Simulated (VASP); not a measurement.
# TaTc (Pm-3m) in VASP: further runs

TaTc is run at these levels: r2SCAN; tasks: single point, relaxation of cell and atoms, relaxation of the atoms.

Program: VASP 6.6.1. These are calculated values, not measurements. Logs are shortened: lines on timing, memory, paths and dates and some standing lists are left out, and cuts for length are marked.

## 1. The cell of the first run

It takes space group Pm-3m (No. 221, cubic). Conventional cell: a = 3.233 Å, b = 3.233 Å, c = 3.233 Å, α = 90.00°, β = 90.00°, γ = 90.00°. Within 3.7 Å of Ta (site symmetry m-3m) lie 8 Tc at 2.80 Å and 6 Ta at 3.23 Å. Within 3.7 Å of Tc (site symmetry m-3m) lie 8 Ta at 2.80 Å and 6 Tc at 3.23 Å.

## 2. Single point, r2SCAN

The input, POSCAR:

```
TaTc
1.0
    3.2330304700      0.0000000000      0.0000000000
    0.0000000000      3.2330304700      0.0000000000
    0.0000000000      0.0000000000      3.2330304700
Ta Tc
1 1
Direct
    0.0000000000      0.0000000000      0.0000000000
    0.5000000000      0.5000000000      0.5000000000
```

The input, INCAR.step1:

```
  ALGO = Normal
  EDIFF = 1E-4
  ENCUT = 520
  GGA = PE
  ISMEAR = -1
  LASPH = T
  LCHARG = F
  LREAL = F
  LWAVE = T
  NBANDS = 19
  NELM = 100
  PREC = Accurate
  SIGMA = 0.1
```

The input, INCAR.step2:

```
  ALGO = Normal
  EDIFF = 1E-6
  ENCUT = 520
  ISIF = 2
  ISMEAR = -1
  ISTART = 1
  LASPH = T
  LCHARG = F
  LMIXTAU = T
  LREAL = F
  LWAVE = F
  METAGGA = R2SCAN
  NBANDS = 19
  NELM = 100
  PREC = Accurate
  SIGMA = 0.1
```

The input, KPOINTS:

```
k-points
0
Gamma
  11 11 11
```

Potentials or basis: VASP PAW PBE potentials, release 64 (Ta_pv, Tc_pv).

The run is started by

```
$ cat potpaw_PBE.64/Ta_pv/POTCAR potpaw_PBE.64/Tc_pv/POTCAR > POTCAR
$ cp INCAR.step1 INCAR
$ mpirun -np 1 vasp_std > vasp.out
$ cp INCAR.step2 INCAR
$ mpirun -np 1 vasp_std > vasp.out
```

OUTCAR:

```text
EDIFF = 1E-6
   ENCUT = 520
   ISIF = 2
   ISMEAR = -1
   ISTART = 1
   LASPH = T
   LREAL = F
   METAGGA = R2SCAN
   NELM = 100
   PREC = Accurate

 ion  position               nearest neighbor table
   1  0.000  0.000  0.000-   2 2.80   2 2.80   2 2.80   2 2.80   2 2.80   2 2.80   2 2.80   2 2.80

   2  0.500  0.500  0.500-   1 2.80   1 2.80   1 2.80   1 2.80   1 2.80   1 2.80   1 2.80   1 2.80

  LATTYP: Found a simple cubic cell.
 ALAT       =     3.2330304700

  Lattice vectors:

 A1 = (   3.2330304700,   0.0000000000,   0.0000000000)
 A2 = (   0.0000000000,   3.2330304700,   0.0000000000)
 A3 = (   0.0000000000,   0.0000000000,   3.2330304700)

Analysis of symmetry for initial positions (statically):
=====================================================================
 Subroutine PRICEL returns:
 Original cell was already a primitive cell.

 Routine SETGRP: Setting up the symmetry group for a
 simple cubic supercell.

 Subroutine GETGRP returns: Found 48 space group operations
 (whereof 48 operations were pure point group operations)
 out of a pool of 48 trial point group operations.

The static configuration has the point symmetry O_h .

Analysis of symmetry for dynamics (positions and initial velocities):
=====================================================================
 Subroutine PRICEL returns:
 Original cell was already a primitive cell.

 Routine SETGRP: Setting up the symmetry group for a
 simple cubic supercell.

 Subroutine GETGRP returns: Found 48 space group operations
 (whereof 48 operations were pure point group operations)
 out of a pool of 48 trial point group operations.

The dynamic configuration has the point symmetry O_h .

 Subroutine INISYM returns: Found 48 space group operations
 (whereof 48 operations are pure point group operations),
 and found     1 'primitive' translations

----------------------------------------------------------------------------------------

                                     Primitive cell

  volume of cell :      33.7932

  direct lattice vectors                    reciprocal lattice vectors
     3.233030470  0.000000000  0.000000000     0.309307323  0.000000000  0.000000000
     0.000000000  3.233030470  0.000000000     0.000000000  0.309307323  0.000000000
     0.000000000  0.000000000  3.233030470     0.000000000  0.000000000  0.309307323
[... 78 lines left out ...]
   ISPIN  =      1    spin polarized calculation?
   LNONCOLLINEAR =      F non collinear calculations
   LSORBIT =      F    spin-orbit coupling
   LASPH  =      T    aspherical Exc in radial PAW
   ENCUT  =  520.0 eV  38.22 Ry    6.18 a.u.   6.01  6.01  6.01*2*pi/ulx,y,z
   NELM   =    100;   NELMIN=  2; NELMDL=  0     # of ELM steps
   EDIFF  = 0.1E-05   stopping-criterion for ELM
   LREAL  =      F    real-space projection
   EDIFFG = 0.1E-04   stopping-criterion for IOM
   NSW    =      0    number of steps for IOM
   IBRION =     -1    ionic relax: 0-MD 1-quasi-New 2-CG
   NFREE  =      0    steps in history (QN), initial steepest desc. (CG)
   ISIF   =      2    stress and relaxation
   ISYM   =      2    0-nonsym 1-usesym 2-fastsym
   POTIM  = 0.5000    time-step for ionic-motion
   TEBEG  =    0.0;   TEEND  =   0.0 temperature during run
   PSTRESS=    0.0 pullay stress
   NELECT =      24.0000    total number of electrons
   NUPDOWN=      -1.0000    fix difference up-down
   EMIN   =  10.00;   EMAX   =-10.00  energy-range for DOS
   EFERMI =   0.00;   METHOD = LEGACY
   ISMEAR =    -1;   SIGMA  =   0.10  broadening in eV -4-tet -1-fermi 0-gaus
   EFERMI_NEDOS =   21; number of points for ismear=-14 and -15
   IALGO  =     38    algorithm
   IMIX   =      4    mixing-type and parameters
     AMIX     =   0.40;   BMIX     =  1.00
     AMIX_MAG =   1.60;   BMIX_MAG =  1.00
  volume/ion in A,a.u.               =      16.90       114.02
  Fermi-wavevector in a.u.,A,eV,Ry     =   1.460614  2.760160 29.026576  2.133393
  Thomas-Fermi vector in A             =   2.577043
   LORBIT       =      0    0 simple, 1 ext, 2 COOP (PROOUT), +10 PAW based schemes
   METAGGA = R2SCAN    functional components
   LHFCALC =     F    Hartree Fock is set to
   AEXX    =    0.0000 exact exchange contribution
   IVDW    =     0    specifies the selected vdW correction
   LEPSILON=     F    determine dielectric tensor
   LRPA    =     F    only Hartree local field effects (RPA)
 non-spin polarized calculation
  energy-cutoff  :      520.00
  volume of cell :       33.79
 maximum number of plane-waves:       925
   NGX = 13   NGY = 13   NGZ = 13

 number of electron      24.0000002 magnetization

 Free energy of the ion-electron system (eV)
  ---------------------------------------------------
  ext. energy  EPLUGINS =         0.00000000
  ---------------------------------------------------
  free energy    TOTEN  =       -75.62255725 eV

  energy without entropy =      -75.61017069  energy(sigma->0) =      -75.61636397

 E-fermi :   8.4870     XC(G=0): -14.1047

 val. band max:        8.4526802670   @ k =   0.4545   0.0000   0.0000
 cond. band min:       8.6758943442   @ k =   0.4545   0.4545   0.0909
 fundamental gap:      0.2232140773
 Fermi energy:         8.4870378625

 k-point     1 :       0.0000    0.0000    0.0000
  band No.  band energies     occupation
      1     -31.4850      2.00000
      2     -31.4850      2.00000
      3     -31.4850      2.00000
      4     -27.2345      2.00000
      5     -27.2345      2.00000
      6     -27.2345      2.00000
[... 505 lines left out ...]
      6     -27.2624      2.00000
[... 11 lines left out ...]
     18      15.2193      0.00000
     19      19.1068      0.00000

 [... further k-points ...]

------------------------ aborting loop because EDIFF is reached ----------------------------------------

  FORCE on cell =-STRESS in cart. coord.  units (eV):
  Direction    XX          YY          ZZ          XY          YZ          ZX
  --------------------------------------------------------------------------------------
  -------------------------------------------------------------------------------------
  Total       -2.8472817     -2.8472817     -2.8472817      0.0000000      0.0000000     -0.0000000
  in kB     -134.9931157   -134.9931157   -134.9931157      0.0000000      0.0000000     -0.0000000
  external PRESSURE =    -134.9931157 kB  Pullay stress =       0.0000000 kB

 VOLUME and BASIS-vectors are now :
 -----------------------------------------------------------------------------
  energy-cutoff  :      520.00
  volume of cell :       33.79
      direct lattice vectors                 reciprocal lattice vectors
     3.233030470  0.000000000  0.000000000     0.309307323  0.000000000  0.000000000
     0.000000000  3.233030470  0.000000000     0.000000000  0.309307323  0.000000000
     0.000000000  0.000000000  3.233030470     0.000000000  0.000000000  0.309307323

 POSITION                                       TOTAL-FORCE (eV/Angst)
 -----------------------------------------------------------------------------------
      0.00000      0.00000      0.00000         0.000000      0.000000      0.000000
      1.61652      1.61652      1.61652         0.000000      0.000000      0.000000
 -----------------------------------------------------------------------------------
    total drift:                                0.000000      0.000000     -0.000000

  FREE ENERGIE OF THE ION-ELECTRON SYSTEM (eV)
  ---------------------------------------------------
  free  energy   TOTEN  =       -75.6225572548 eV

  energy  without entropy=      -75.6101706879  energy(sigma->0) =      -75.61636397
```

OUTCAR.step1:

```text
EDIFF = 1E-4
   ENCUT = 520
   GGA = PE
   ISMEAR = -1
   LASPH = T
   LREAL = F
[... 747 lines left out ...]
 -----------------------------------------------------------------------------------
      0.00000      0.00000      0.00000         0.000000      0.000000      0.000000
      1.61652      1.61652      1.61652         0.000000      0.000000      0.000000
 -----------------------------------------------------------------------------------
    total drift:                                0.000000      0.000000     -0.000000

  FREE ENERGIE OF THE ION-ELECTRON SYSTEM (eV)
  ---------------------------------------------------
  free  energy   TOTEN  =       -23.1000149205 eV

  energy  without entropy=      -23.0844697819  energy(sigma->0) =      -23.09224235
```

OSZICAR.step1:

```text
N       E                     dE             d eps       ncg     rms          rms(c)
DAV:   1     0.250107583107E+03    0.25011E+03   -0.14231E+04  2128   0.130E+03
DAV:   2    -0.177810542321E+02   -0.26789E+03   -0.26314E+03  2413   0.388E+02
DAV:   3    -0.243296743188E+02   -0.65486E+01   -0.64780E+01  2438   0.644E+01
DAV:   4    -0.243805231475E+02   -0.50849E-01   -0.50830E-01  2354   0.609E+00
DAV:   5    -0.243810588298E+02   -0.53568E-03   -0.53568E-03  2369   0.608E-01    0.199E+01
DAV:   6    -0.233492749119E+02    0.10318E+01   -0.15896E+00  2337   0.114E+01    0.780E+00
DAV:   7    -0.231750000977E+02    0.17427E+00   -0.12102E+00  2332   0.667E+00    0.249E+00
DAV:   8    -0.231031419678E+02    0.71858E-01   -0.46095E-01  2214   0.369E+00    0.798E-01
DAV:   9    -0.230999470818E+02    0.31949E-02   -0.99848E-03  2389   0.753E-01    0.115E-01
DAV:  10    -0.231000149205E+02   -0.67839E-04   -0.27612E-04  2322   0.132E-01
   1 F= -.23100015E+02 E0= -.23092242E+02  d E =-.155451E-01
```

Wall time 61 s (1 thread of AMD EPYC 9R45 (Zen 5), shared host); peak memory 0.14 GiB.

Results:

| Property | Result |
| --- | --- |
| Free energy | -75.6226 eV |
| Pressure | -13.5 GPa |
| Band gap on the k mesh | zero (bands 12 and 13 overlap by 1.16 eV) |

Levels at points of the mesh, in eV from the Fermi level:
```
           k point  band 8  band 9  band 10  band 11  band 12  band 13  band 14  band 15  band 16  band 17
(0.00, 0.00, 0.00)   -5.01   -5.01    -1.22    -1.22    -1.22     2.26     2.26     4.89     4.89     4.89
```

Caveat: the cell stands under tension; the PAW data sets were made with another functional, which shifts forces and pressure a little; spin-orbit coupling is left out, which moves the levels of the heavy elements.

(Continued in part 2 of 3.)

The gap in the log of VASP goes by the Fermi energy; the results here count the filled bands.